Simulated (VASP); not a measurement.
# Cs8CdGe7Br24 (a cell with a defect) in VASP: single point with PBEsol

Aim: the single point of Cs8CdGe7Br24 (a cell with a defect) with PBEsol.

All numbers are computed with VASP 6.6.1; they aren't measurements. Logs are shortened: lines on timing, memory, paths and dates and some standing lists are left out, and cuts for length are marked.

## 1. Starting point

The cell holds a defect, 40 atoms: a = 11.336 Å, b = 11.336 Å, c = 11.336 Å, α = 88.90°, β = 88.90°, γ = 88.90°.

The cell was built by a generator and needn't be a form met in nature.

## 2. Single point, PBEsol

File INCAR:

```
SYSTEM = Cs8CdGe7Br24
  PREC = Accurate
  ENCUT = 520
  EDIFF = 1E-7
  ISMEAR = -1
  SIGMA = 0.01
  LREAL = Auto
  LASPH = .TRUE.
  NELM = 80
  ALGO = Normal
  ISIF = 2
  LWAVE = .FALSE.
  LCHARG = .FALSE.
  GGA = PS
  NBANDS = 201
  KPAR = 2
  NCORE = 2
```

File KPOINTS:

```
Automatic mesh
0
G
  2 2 2
  0 0 0
```

File POSCAR:

```
Cs8CdGe7Br24
1.0
    0.0000000000     -9.1666660452      6.6699376416
    7.9385656632      4.5833330226      6.6699376416
   -7.9385656632      4.5833330226      6.6699376416
Cs Cd Ge Br
8 1 7 24
Direct
    0.0039549005      0.0039549005      0.0039549005
    0.4966617727      0.0044888533      0.0044888533
    0.0044888533      0.0044888533      0.4966617727
    0.4980342893      0.0003840376      0.4980342893
    0.0044888533      0.4966617727      0.0044888533
    0.4980342893      0.4980342893      0.0003840376
    0.0003840376      0.4980342893      0.4980342893
    0.5001717070      0.5001717070      0.5001717070
    0.2434973481      0.2434973481      0.2434973481
    0.7395682868      0.2401319006      0.2401319006
    0.2401319006      0.2401319006      0.7395682868
    0.7386872907      0.2385088924      0.7386872907
    0.2401319006      0.7395682868      0.2401319006
    0.7386872907      0.7386872907      0.2385088924
    0.2385088924      0.7386872907      0.7386872907
    0.7386189291      0.7386189291      0.7386189291
    0.2582684682      0.0044276065      0.2582684682
    0.7510773088      0.0165453186      0.2529363824
    0.2529363824      0.0165453186      0.7510773088
    0.7532563191      0.0145771142      0.7532563191
    0.2547250035      0.5010874734      0.2547250035
    0.7513911052      0.5144818615      0.2520852410
    0.2520852410      0.5144818615      0.7513911052
    0.7521941400      0.5139349671      0.7521941400
    0.0044276065      0.2582684682      0.2582684682
    0.5010874734      0.2547250035      0.2547250035
    0.0165453186      0.2529363824      0.7510773088
    0.5144818615      0.2520852410      0.7513911052
    0.0165453186      0.7510773088      0.2529363824
    0.5144818615      0.7513911052      0.2520852410
    0.0145771142      0.7532563191      0.7532563191
    0.5139349671      0.7521941400      0.7521941400
    0.2582684682      0.2582684682      0.0044276065
    0.7510773088      0.2529363824      0.0165453186
    0.2547250035      0.2547250035      0.5010874734
    0.7513911052      0.2520852410      0.5144818615
    0.2529363824      0.7510773088      0.0165453186
    0.7532563191      0.7532563191      0.0145771142
    0.2520852410      0.7513911052      0.5144818615
    0.7521941400      0.7521941400      0.5139349671
```

Potentials or basis: VASP PAW PBE potentials, release 64 (Cs_sv, Cd, Ge_d, Br).

Launch:

```sh
cat potpaw_PBE.64/Cs_sv/POTCAR potpaw_PBE.64/Cd/POTCAR potpaw_PBE.64/Ge_d/POTCAR potpaw_PBE.64/Br/POTCAR > POTCAR
mpirun -np 4 vasp_std > vasp.out
```

OUTCAR:

```text
SYSTEM = Cs8CdGe7Br24
   PREC = Accurate
   ENCUT = 520
   EDIFF = 1E-7
   ISMEAR = -1
   LREAL = Auto
   LASPH = .TRUE.
   NELM = 80
   ISIF = 2
   GGA = PS

 ion  position               nearest neighbor table
   1  0.004  0.004  0.004-
   2  0.497  0.004  0.004-
   3  0.004  0.004  0.497-
   4  0.498  0.000  0.498-
   5  0.004  0.497  0.004-
   6  0.498  0.498  0.000-
   7  0.000  0.498  0.498-
   8  0.500  0.500  0.500-
   9  0.243  0.243  0.243-  25 2.71  17 2.71  33 2.71  26 2.93  21 2.93  35 2.93
  10  0.740  0.240  0.240-  18 2.54  34 2.54  26 2.71
  11  0.240  0.240  0.740-  27 2.54  19 2.54  35 2.71
  12  0.739  0.239  0.739-  20 2.54  28 2.54  36 2.54
  13  0.240  0.740  0.240-  29 2.54  37 2.54  21 2.71
  14  0.739  0.739  0.239-  38 2.54  30 2.54  22 2.54
  15  0.239  0.739  0.739-  31 2.54  23 2.54  39 2.54
  16  0.739  0.739  0.739-  32 2.55  24 2.55  40 2.55
  17  0.258  0.004  0.258-   9 2.71
  18  0.751  0.017  0.253-  10 2.54
  19  0.253  0.017  0.751-  11 2.54
  20  0.753  0.015  0.753-  12 2.54
  21  0.255  0.501  0.255-  13 2.71   9 2.93
  22  0.751  0.514  0.252-  14 2.54
  23  0.252  0.514  0.751-  15 2.54
  24  0.752  0.514  0.752-  16 2.55
  25  0.004  0.258  0.258-   9 2.71
  26  0.501  0.255  0.255-  10 2.71   9 2.93
  27  0.017  0.253  0.751-  11 2.54
  28  0.514  0.252  0.751-  12 2.54
  29  0.017  0.751  0.253-  13 2.54
  30  0.514  0.751  0.252-  14 2.54
  31  0.015  0.753  0.753-  15 2.54
  32  0.514  0.752  0.752-  16 2.55
  33  0.258  0.258  0.004-   9 2.71
  34  0.751  0.253  0.017-  10 2.54
  35  0.255  0.255  0.501-  11 2.71   9 2.93
  36  0.751  0.252  0.514-  12 2.54
  37  0.253  0.751  0.017-  13 2.54
  38  0.753  0.753  0.015-  14 2.54
  39  0.252  0.751  0.514-  15 2.54
  40  0.752  0.752  0.514-  16 2.55

  LATTYP: Found a trigonal (rhomboedric) cell.
 ALAT       =    11.3364824583
 COS(alpha) =     0.0192519853

  Lattice vectors:

 A1 = (   0.0000000000,  -9.1666660452,   6.6699376416)
 A2 = (   7.9385656632,   4.5833330226,   6.6699376416)
 A3 = (  -7.9385656632,   4.5833330226,   6.6699376416)

Analysis of symmetry for initial positions (statically):
=====================================================================
 Subroutine PRICEL returns:
[... 177 lines left out ...]
   NELM   =     80;   NELMIN=  2; NELMDL= -5     # of ELM steps
   EDIFF  = 0.1E-06   stopping-criterion for ELM
   LREAL  =      T    real-space projection
   EDIFFG = 0.1E-05   stopping-criterion for IOM
   NSW    =      0    number of steps for IOM
   IBRION =     -1    ionic relax: 0-MD 1-quasi-New 2-CG
   NFREE  =      0    steps in history (QN), initial steepest desc. (CG)
   ISIF   =      2    stress and relaxation
   ISYM   =      2    0-nonsym 1-usesym 2-fastsym
   POTIM  = 0.5000    time-step for ionic-motion
   TEBEG  =    0.0;   TEEND  =   0.0 temperature during run
   PSTRESS=    0.0 pullay stress
   NELECT =     350.0000    total number of electrons
   NUPDOWN=      -1.0000    fix difference up-down
   EMIN   =  10.00;   EMAX   =-10.00  energy-range for DOS
   EFERMI =   0.00;   METHOD = LEGACY
   ISMEAR =    -1;   SIGMA  =   0.01  broadening in eV -4-tet -1-fermi 0-gaus
   EFERMI_NEDOS =   21; number of points for ismear=-14 and -15
   IALGO  =     38    algorithm
   IMIX   =      4    mixing-type and parameters
     AMIX     =   0.40;   BMIX     =  1.00
     AMIX_MAG =   1.60;   BMIX_MAG =  1.00
  volume/ion in A,a.u.               =      36.40       245.66
  Fermi-wavevector in a.u.,A,eV,Ry     =   1.017885  1.923524 14.096857  1.036090
  Thomas-Fermi vector in A             =   2.151311
   LORBIT       =      0    0 simple, 1 ext, 2 COOP (PROOUT), +10 PAW based schemes
   GGA     = PS    functional components
   LHFCALC =     F    Hartree Fock is set to
   AEXX    =    0.0000 exact exchange contribution
   IVDW    =     0    specifies the selected vdW correction
   LEPSILON=     F    determine dielectric tensor
   LRPA    =     F    only Hartree local field effects (RPA)
 non-spin polarized calculation
  energy-cutoff  :      520.00
  volume of cell :     1456.12
 maximum number of plane-waves:     39241
   NGX = 43   NGY = 43   NGZ = 43

 number of electron     349.9999938 magnetization

 Free energy of the ion-electron system (eV)
  ---------------------------------------------------
  ext. energy  EPLUGINS =         0.00000000
  ---------------------------------------------------
  free energy    TOTEN  =      -132.50559470 eV

  energy without entropy =     -132.50559470  energy(sigma->0) =     -132.50559470

 E-fermi :   1.2446     XC(G=0):  -8.0943

 val. band max:        0.9707843657   @ k =   0.0000   0.0000   0.0000
 cond. band min:       1.5730063100   @ k =   0.5000   0.5000   0.5000
 fundamental gap:      0.6022219442
 Fermi energy:         1.2445940732

 k-point     1 :       0.0000    0.0000    0.0000
  band No.  band energies     occupation
      1     -23.8027      2.00000
      2     -23.8027      2.00000
      3     -23.8027      2.00000
      4     -23.7886      2.00000
      5     -23.7886      2.00000
      6     -23.7886      2.00000
[... 749 lines left out ...]
    186       4.4618      0.00000
    187       4.4618      0.00000
 [bands above 187 left out]

------------------------ aborting loop because EDIFF is reached ----------------------------------------

  FORCE on cell =-STRESS in cart. coord.  units (eV):
  Direction    XX          YY          ZZ          XY          YZ          ZX
  --------------------------------------------------------------------------------------
  -------------------------------------------------------------------------------------
  Total       -7.4527212     -7.4527212     -7.7700271      0.0000000     -0.0000000      0.0000000
  in kB       -8.2002856     -8.2002856     -8.5494197      0.0000000     -0.0000000      0.0000000
  external PRESSURE =      -8.3166636 kB  Pullay stress =       0.0000000 kB

 VOLUME and BASIS-vectors are now :
 -----------------------------------------------------------------------------
  energy-cutoff  :      520.00
  volume of cell :     1456.12
      direct lattice vectors                 reciprocal lattice vectors
     0.000000000 -9.166666045  6.669937642     0.000000000 -0.072727278  0.049975480
     7.938565663  4.583333023  6.669937642     0.062983670  0.036363639  0.049975480
    -7.938565663  4.583333023  6.669937642    -0.062983670  0.036363639  0.049975480

 POSITION                                       TOTAL-FORCE (eV/Angst)
 -----------------------------------------------------------------------------------
      0.00000      0.00000      0.07914         0.000000      0.000000      0.007083
      0.00000     -4.51158      3.37258         0.000000      0.000076     -0.001862
     -3.90715      2.25579      3.37258         0.000066     -0.000038     -0.001862
     -3.95063     -2.28090      6.64628        -0.001941     -0.001121     -0.002031
      3.90715      2.25579      3.37258        -0.000066     -0.000038     -0.001862
      3.95063     -2.28090      6.64628         0.001941     -0.001121     -0.002031
[... 32 lines left out ...]
      1.88072      3.49114     10.12469         0.005333     -0.004646     -0.004080
      1.89144     -1.09202     13.46209         0.007070     -0.004082      0.003721
 -----------------------------------------------------------------------------------
    total drift:                               -0.000060      0.000034      0.075006

  FREE ENERGIE OF THE ION-ELECTRON SYSTEM (eV)
  ---------------------------------------------------
  free  energy   TOTEN  =      -132.5055946987 eV

  energy  without entropy=     -132.5055946987  energy(sigma->0) =     -132.50559470
```

OSZICAR:

```text
N       E                     dE             d eps       ncg     rms          rms(c)
DAV:   1     0.535370526422E+04    0.53537E+04   -0.12279E+05  1696   0.214E+03
DAV:   2     0.101700742284E+04   -0.43367E+04   -0.42335E+04  1768   0.588E+02
DAV:   3    -0.236007146230E+02   -0.10406E+04   -0.10055E+04  1900   0.234E+02
DAV:   4    -0.130627299550E+03   -0.10703E+03   -0.10556E+03  1832   0.840E+01
DAV:   5    -0.135640935477E+03   -0.50136E+01   -0.49786E+01  1928   0.174E+01    0.157E+01
DAV:   6    -0.132754266878E+03    0.28867E+01   -0.62624E+00  2152   0.755E+00    0.106E+01
DAV:   7    -0.132508659007E+03    0.24561E+00   -0.37263E+00  2048   0.386E+00    0.294E+00
DAV:   8    -0.132497395458E+03    0.11264E-01   -0.68108E-01  1960   0.262E+00    0.101E+00
DAV:   9    -0.132504556203E+03   -0.71607E-02   -0.72203E-02  1952   0.124E+00    0.373E-01
DAV:  10    -0.132504775659E+03   -0.21946E-03   -0.12589E-02  2000   0.398E-01    0.122E-01
DAV:  11    -0.132505343658E+03   -0.56800E-03   -0.19537E-03  2000   0.119E-01    0.101E-01
DAV:  12    -0.132505529628E+03   -0.18597E-03   -0.59005E-04  2024   0.643E-02    0.362E-02
DAV:  13    -0.132505584971E+03   -0.55344E-04   -0.88798E-05  1768   0.238E-02    0.120E-02
DAV:  14    -0.132505593735E+03   -0.87632E-05   -0.21237E-05  1840   0.111E-02    0.837E-03
DAV:  15    -0.132505594549E+03   -0.81386E-06   -0.23658E-06  1656   0.486E-03    0.234E-03
DAV:  16    -0.132505594658E+03   -0.10910E-06   -0.50815E-07  1552   0.211E-03    0.153E-03
DAV:  17    -0.132505594699E+03   -0.41087E-07   -0.22408E-07  1264   0.143E-03
   1 F= -.13250559E+03 E0= -.13250559E+03  d E =-.915708E-13
```

stdout:

```text
POSCAR found type information on POSCAR CsCdGeBr
 POSCAR found :  4 types and      40 ions
 scaLAPACK will be used
 -----------------------------------------------------------------------------
|                                                                             |
|                                                                             |
|     You enforced a specific xc type in the INCAR file but a different       |
|     I HOPE YOU KNOW WHAT YOU ARE DOING!                                     |
|                                                                             |
 -----------------------------------------------------------------------------

 LDA part: xc-table for (Slater+PW92), standard interpolation
 POSCAR, INCAR and KPOINTS ok, starting setup
 FFT: planning ... GRIDC
 FFT: planning ... GRID_SOFT
 FFT: planning ... GRID
 WAVECAR not read
 entering main loop
```

Wall time 11 min (4 MPI ranks of Intel Xeon Platinum 8259CL at 2.50GHz (Skylake/Cascade Lake), shared host); peak memory 0.91 GiB.

What came out:

```
Free energy            : -132.5056 eV
Pressure               : -0.8 GPa
Largest force          : 0.033 eV/Å
Band gap on the k mesh : 0.60 eV, indirect (least direct gap 1.46 eV)
```

Forces in eV/Å, atoms in the order of the input:
```
Cs   0.000  0.000  0.007
Cs   0.000  0.000 -0.002
Cs   0.000  0.000 -0.002
Cs  -0.002 -0.001 -0.002
Cs   0.000  0.000 -0.002
Cs   0.002 -0.001 -0.002
Cs   0.000  0.002 -0.002
Cs   0.000  0.000 -0.001
Cd   0.000  0.000  0.020
Ge   0.000  0.001  0.009
Ge   0.001 -0.001  0.009
Ge  -0.002 -0.001  0.015
Ge  -0.001 -0.001  0.009
Ge   0.002 -0.001  0.015
Ge   0.000  0.002  0.015
Ge   0.000  0.000  0.019
Br  -0.021 -0.012 -0.022
Br  -0.007 -0.001 -0.002
Br  -0.004 -0.006 -0.002
Br  -0.007 -0.004 -0.008
Br  -0.001  0.000  0.004
Br  -0.007 -0.002 -0.004
Br  -0.005 -0.005 -0.004
Br  -0.007 -0.004  0.004
Br   0.000  0.024 -0.022
Br   0.000  0.001  0.004
Br   0.003  0.007 -0.002
Br   0.001  0.007 -0.004
Br  -0.003  0.007 -0.002
Br  -0.001  0.007 -0.004
Br   0.000  0.008 -0.008
Br   0.000  0.008  0.004
Br   0.021 -0.012 -0.022
Br   0.007 -0.001 -0.002
Br   0.001  0.000  0.004
Br   0.007 -0.002 -0.004
Br   0.004 -0.006 -0.002
Br   0.007 -0.004 -0.008
Br   0.005 -0.005 -0.004
Br   0.007 -0.004  0.004
```

Caveat: the PAW data sets were made with another functional, which shifts forces and pressure a little; spin-orbit coupling is left out, which moves the levels of the heavy elements. PBEsol gaps usually lie below the measured ones, often by a third to a half.
